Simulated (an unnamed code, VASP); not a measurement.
# TiO2 (Anatase) in two plane-wave programs, part 2 of 2

Aim: how closely do two programs agree when they are given the same cell, functional and k mesh? The structure shown is the end of the unnamed-code relaxation below.

VASP 6.6.1 and the unnamed code.

So far. Step 4 (Side by side): The largest component of a force difference here is 24 meV/Å. A gap on the mesh is an upper bound, since the band edges may lie between its points.

## 5. The unnamed code: relaxation, PBEsol

Level of this step: the unnamed code beside VASP: Kohn-Sham DFT, plane waves, PBEsol (unnamed code).

This run makes the geometry at which the two programs are then compared. The cell compared in this pair holds 66.90 Å³, against 68.25 Å³ for the pair before.

The structure compared here is the end of the unnamed-code relaxation.

File input.yaml:

```yaml
crystal:
  lattice:
    - [-1.8094653914, 1.8094653914, 5.0213362931]
    - [1.8094653914, -1.8094653914, 5.0213362931]
    - [1.8094653914, 1.8094653914, -5.0213362931]
  atoms:
    - { symbol: O, position: [0.201226536, 0.201226536, 0.0] }
    - { symbol: O, position: [0.951226536, 0.451226536, 0.5] }
    - { symbol: O, position: [0.548773464, 0.048773464, 0.5] }
    - { symbol: O, position: [0.798773464, 0.798773464, 0.0] }
    - { symbol: Ti, position: [0.0, 0.0, 0.0] }
    - { symbol: Ti, position: [0.75, 0.25, 0.5] }
  conventional_axes: [[0, 1, 1], [1, 0, 1], [1, 1, 0]]
kpoints:
  mp_grid: { grid: [12, 12, 12] }
hamiltonian:
  xc: pbesol
  pseudopotentials: { kind: paw, paw: { folder: soft_1 }, xc_functional: pbe }
scf:
  occupations: { method: fixed }
output:
  forces: true
  stress: true
  eigenvalues: true
relax:
  adjacent_minimum: "off"
  f_tol: 0.001
  max_steps: 60
  cell: { stress_tol: 0.01, fix: [a, b, gamma] }
```

Launch:

```sh
dft run input.yaml --threads 4 --pin off --max-ram 16384MiB --backend cpu --events-out ev --progress --plain --runs-dir out
```

Numbers of over 12 decimals in the logs are rounded to 6 here.

Log:

```text
[...]
Crystal: 6 atoms, lattice volume = 65.763 Å³
Basis set: ecut = 420 eV, 1293 PW (Γ), FFT grids on a1+a3, a2+a3, a3, exchange–correlation on 50×50×80 points (8 copies of the dense FFT grid, shifted against one another)
Bands: 30, of which v1, the nominal top of the filled ones, is band 24 counted from 1 (23 counted from 0)
Symmetry: 16 space group operations
[...]
cell:  # Å, volume = 66.8969 Å³
    - [-1.8094653914, 1.8094653914, 5.107940]
    - [1.8094653914, -1.8094653914, 5.107940]
    - [1.8094653914, 1.8094653914, -5.107940]
  atoms:
    - { symbol: O, position: [0.199234, 0.199234, 0] }
    - { symbol: O, position: [0.949234, 0.449234, 0.5] }
    - { symbol: O, position: [0.550766, 0.050766, 0.500000] }
    - { symbol: O, position: [0.800766, 0.800766, 0] }
    - { symbol: Ti, position: [0, 0, 0] }
    - { symbol: Ti, position: [0.750000, 0.250000, 0.500000] }
[key lines of the parts left out:]
SCF converged after 8 iterations
Free energy (F): -7199.567595 eV
Fermi energy:    7.354850 eV
P = ⅓ Tr σ = 7.0921 GPa (70.921 kbar)
```

The job ended after 44 s (4 threads of Arm Neoverse V1, shared host; peak memory 0.56 GiB).

## 6. VASP: single point, PBEsol, pair 2

The same cell, functional and mesh now go to VASP, with its own data sets.

File INCAR:

```
SYSTEM = TiO2
PREC = Accurate
ENCUT = 600
EDIFF = 1E-06
NELM = 120
ISMEAR = 0
SIGMA = 0.01
LREAL = .FALSE.
ALGO = Normal
GGA = PS
NBANDS = 30
LASPH = .TRUE.
LORBIT = 11
LWAVE = .FALSE.
LCHARG = .FALSE.
ISIF = 2
GGA_COMPAT = .FALSE.
EFERMI = MIDGAP
KPAR = 2
```

File POSCAR:

```
TiO2
1.0
   -1.8094653914      1.8094653914      5.1079396648
    1.8094653914     -1.8094653914      5.1079396648
    1.8094653914      1.8094653914     -5.1079396648
O Ti
4 2
Direct
    0.1992335120      0.1992335120      0.0000000000
    0.9492335120      0.4492335120      0.5000000000
    0.5507664880      0.0507664880      0.5000000000
    0.8007664880      0.8007664880      0.0000000000
    1.0000000000      1.0000000000      0.0000000000
    0.7500000000      0.2500000000      0.5000000000
```

File KPOINTS:

```
Automatic mesh
0
Gamma
12 12 12
0 0 0
```

PAW data sets: O and Ti_sv (PBE family, release 64).

Launch:

```sh
mpirun -np 2 vasp_std
```

Log:

```text
[banner, memory and clock lines left out]
running    2 mpi-ranks, on    1 nodes
[...]
[... a notice as in an earlier step ...]

 LDA part: xc-table for (Slater+PW92), standard interpolation
 POSCAR, INCAR and KPOINTS ok, starting setup
[...]
entering main loop
       N       E                     dE             d eps       ncg     rms          rms(c)
DAV:   1     0.712277909573E+03    0.71228E+03   -0.26808E+04  9780   0.206E+03
DAV:   2     0.498641632819E+02   -0.66241E+03   -0.63042E+03 10534   0.580E+02
DAV:   3    -0.666248749115E+02   -0.11649E+03   -0.11406E+03 14430   0.215E+02
DAV:   4    -0.720289607939E+02   -0.54041E+01   -0.53962E+01 14512   0.476E+01
[...]
DAV:  14    -0.560308212158E+02    0.10822E-04   -0.94759E-05 13614   0.980E-02    0.111E-02
DAV:  15    -0.560308229489E+02   -0.17330E-05   -0.12082E-05 13730   0.280E-02    0.715E-03
DAV:  16    -0.560308229450E+02    0.38772E-08   -0.78121E-07  6864   0.963E-03
   1 F= -.56030823E+02 E0= -.56030823E+02  d E =0.000000E+00
```

From OUTCAR (step 6):

```text
  Total        4.6628471      4.6628471      0.1703077      0.0000000     -0.0000000      0.0000000
  in kB      111.6748681    111.6748681      4.0788566      0.0000000     -0.0000000      0.0000000
  external PRESSURE =      75.8095309 kB  Pullay stress =       0.0000000 kB

 POSITION                                       TOTAL-FORCE (eV/Angst)
 -----------------------------------------------------------------------------------
      0.00000      0.00000      2.03535        -0.000000      0.000000      0.002407
     -0.00000      1.80947      4.58932         0.000000     -0.000000      0.002407
      0.00000      1.80947      0.51862         0.000000     -0.000000     -0.002407
      0.00000      0.00000      8.18053        -0.000000      0.000000     -0.002407
      0.00000      0.00000      0.00000         0.000000      0.000000      0.000000
     -0.00000      1.80947      2.55397         0.000000      0.000000     -0.000000
 -----------------------------------------------------------------------------------
    total drift:                                0.000000      0.000000      0.000000

  FREE ENERGIE OF THE ION-ELECTRON SYSTEM (eV)
  ---------------------------------------------------
  free  energy   TOTEN  =       -56.0308229450 eV

  energy  without entropy=      -56.0308229450  energy(sigma->0) =      -56.03082294

[... 1 part as in an earlier step ...]

[... 2 further parts left out ...]
[key lines of the parts left out:]
E-fermi :   4.6774
```

The run ends at a pressure of 7.58 GPa, with forces up to 0.0024 eV/Å.

## 7. Comparison

Both answers:

| quantity | unnamed code | VASP | difference |
| --- | --- | --- | --- |
| pressure (GPa) | 7.09 | 7.58 | -0.49 |
| gap on the k mesh (eV) | 2.537 | 2.513 | +0.024 |

The largest component of a force difference here is 2 meV/Å. A gap on the mesh is an upper bound, since the band edges may lie between its points.

## 8. The unnamed code: relaxation, PBEsol

This run makes the geometry at which the two programs are then compared. The cell compared in this pair holds 67.62 Å³, against 66.90 Å³ for the pair before.

The structure compared here is the end of the unnamed-code relaxation.

input.yaml, the sections that differ from step 5:

```yaml
crystal:
  lattice:
    - [-1.8660111848, 1.8660111848, 4.7778131732]
    - [1.8660111848, -1.8660111848, 4.7778131732]
    - [1.8660111848, 1.8660111848, -4.7778131732]
  atoms:
    - { symbol: O, position: [0.2074676804, 0.2074676804, 0.0] }
    - { symbol: O, position: [0.9574676804, 0.4574676804, 0.5] }
    - { symbol: O, position: [0.5425323196, 0.0425323196, 0.5] }
    - { symbol: O, position: [0.7925323196, 0.7925323196, 0.0] }
    - { symbol: Ti, position: [0.0, 0.0, 0.0] }
    - { symbol: Ti, position: [0.75, 0.25, 0.5] }
  conventional_axes: [[0, 1, 1], [1, 0, 1], [1, 1, 0]]
# kpoints, hamiltonian, scf, output, relax: as in step 5
```

Launch:

```sh
dft run input.yaml --threads 4 --pin off --max-ram 16384MiB --backend cpu --events-out ev --progress --plain --runs-dir out
```

Log:

```text
[...]
Crystal: 6 atoms, lattice volume = 66.545 Å³
Basis set: ecut = 420 eV, 1299 PW (Γ), FFT grids on a1+a3, a2+a3, a3, exchange–correlation on 50×50×80 points (8 copies of the dense FFT grid, shifted against one another)
Bands: 30, of which v1, the nominal top of the filled ones, is band 24 counted from 1 (23 counted from 0)
Symmetry: 16 space group operations
[...]
cell:  # Å, volume = 67.6176 Å³
    - [-1.8660111848, 1.8660111848, 4.854799]
    - [1.8660111848, -1.8660111848, 4.854799]
    - [1.8660111848, 1.8660111848, -4.854799]
  atoms:
    - { symbol: O, position: [0.205410, 0.205410, 0] }
    - { symbol: O, position: [0.955410, 0.455410, 0.5] }
    - { symbol: O, position: [0.544590, 0.044590, 0.5] }
    - { symbol: O, position: [0.794590, 0.794590, 0] }
    - { symbol: Ti, position: [0, 0, 0] }
    - { symbol: Ti, position: [0.75, 0.250000, 0.500000] }
[key lines of the parts left out:]
SCF converged after 7 iterations
Free energy (F): -7199.740896 eV
Fermi energy:    7.222913 eV
P = ⅓ Tr σ = 1.8299 GPa (18.299 kbar)
```

Elapsed: 47 s, on 4 threads of Arm Neoverse V1, shared host; peak memory 0.56 GiB.

## 9. VASP: single point, PBEsol, pair 3

The same cell, functional and mesh now go to VASP, with its own data sets.

INCAR is that of step 6.

File POSCAR:

```
TiO2
1.0
   -1.8660111848      1.8660111848      4.8547986028
    1.8660111848     -1.8660111848      4.8547986028
    1.8660111848      1.8660111848     -4.8547986028
O Ti
4 2
Direct
    0.2054095324      0.2054095324      0.0000000000
    0.9554095324      0.4554095324      0.5000000000
    0.5445904676      0.0445904676      0.5000000000
    0.7945904676      0.7945904676      0.0000000000
    0.0000000000      0.0000000000      0.0000000000
    0.7500000000      0.2500000000      0.5000000000
```

KPOINTS is that of step 6.

Launch:

```sh
mpirun -np 2 vasp_std
```

Log:

```text
[... set-up lines as in an earlier step ...]
 entering main loop
       N       E                     dE             d eps       ncg     rms          rms(c)
DAV:   1     0.711155230278E+03    0.71116E+03   -0.26773E+04  9780   0.206E+03
DAV:   2     0.499180482037E+02   -0.66124E+03   -0.62840E+03 10432   0.578E+02
DAV:   3    -0.668497735882E+02   -0.11677E+03   -0.11390E+03 14474   0.215E+02
DAV:   4    -0.722357867996E+02   -0.53860E+01   -0.53784E+01 14132   0.477E+01
[...]
DAV:  14    -0.562116350766E+02    0.59442E-05   -0.98510E-05 13694   0.950E-02    0.121E-02
DAV:  15    -0.562116362457E+02   -0.11691E-05   -0.13749E-05 13484   0.340E-02    0.656E-03
DAV:  16    -0.562116361777E+02    0.68017E-07   -0.60588E-07  5442   0.807E-03
   1 F= -.56211636E+02 E0= -.56211636E+02  d E =0.000000E+00
```

Parts of OUTCAR (step 9):

```text
  Total        1.3509419      1.3509419      0.2083796      0.0000000     -0.0000000      0.0000000
  in kB       32.0101400     32.0101400      4.9374885      0.0000000     -0.0000000      0.0000000
  external PRESSURE =      22.9859229 kB  Pullay stress =       0.0000000 kB

 POSITION                                       TOTAL-FORCE (eV/Angst)
 -----------------------------------------------------------------------------------
      0.00000      0.00000      1.99444        -0.000000      0.000000      0.015877
      0.00000      1.86601      4.42184         0.000000     -0.000000      0.015877
      0.00000      1.86601      0.43296         0.000000     -0.000000     -0.015877
      0.00000      0.00000      7.71515        -0.000000      0.000000     -0.015877
      0.00000      0.00000      0.00000        -0.000000     -0.000000      0.000000
     -0.00000      1.86601      2.42740        -0.000000     -0.000000      0.000000
 -----------------------------------------------------------------------------------
    total drift:                               -0.000000     -0.000000     -0.000000

  FREE ENERGIE OF THE ION-ELECTRON SYSTEM (eV)
  ---------------------------------------------------
  free  energy   TOTEN  =       -56.2116361777 eV

  energy  without entropy=      -56.2116361777  energy(sigma->0) =      -56.21163618

[... 1 part as in an earlier step ...]

[... 2 further parts left out ...]
[key lines of the parts left out:]
E-fermi :   4.4336
```

The run ends at a pressure of 2.30 GPa, with forces up to 0.016 eV/Å.

## 10. Side by side

Compared:

| quantity | unnamed code | VASP | difference |
| --- | --- | --- | --- |
| pressure (GPa) | 1.83 | 2.30 | -0.47 |
| gap on the k mesh (eV) | 2.222 | 2.196 | +0.026 |

The largest component of a force difference here is 16 meV/Å. A gap on the mesh is an upper bound, since the band edges may lie between its points.

## 11. Results

| Item | Value |
| --- | --- |
| difference in gap on the k mesh (single point, PBEsol, pair 1) | 0.026 eV |
| r.m.s. force difference (single point, PBEsol, pair 1) | 11 meV/Å |
| difference in gap on the k mesh (single point, PBEsol, pair 2) | 0.024 eV |
| difference in gap on the k mesh (single point, PBEsol, pair 3) | 0.026 eV |
| r.m.s. force difference (single point, PBEsol, pair 3) | 7.5 meV/Å |

In words: The r.m.s. force difference is 11 meV/Å (single point, PBEsol, pair 1), within the 12 meV/Å picked in this series as the mark of a large difference. 2 further pairs of this series are not shown here. How closely two codes agree says nothing of how well the functional describes the real material.

[Lines on the potential files, build, host, timing and source positions are cut from VASP's logs without a mark.]

[Logs are printed without paths, hosts, clocks, repeated set-up lines and the standing remarks that a program may print on its own settings, such as how far it seeks lower states.]

[Hosts, paths, dates, database ids (printed as entryN), source tags and the programs' standing remarks are cut or masked in the printed files.]

[VASP runs that did not converge can be left out without a line of their own.]
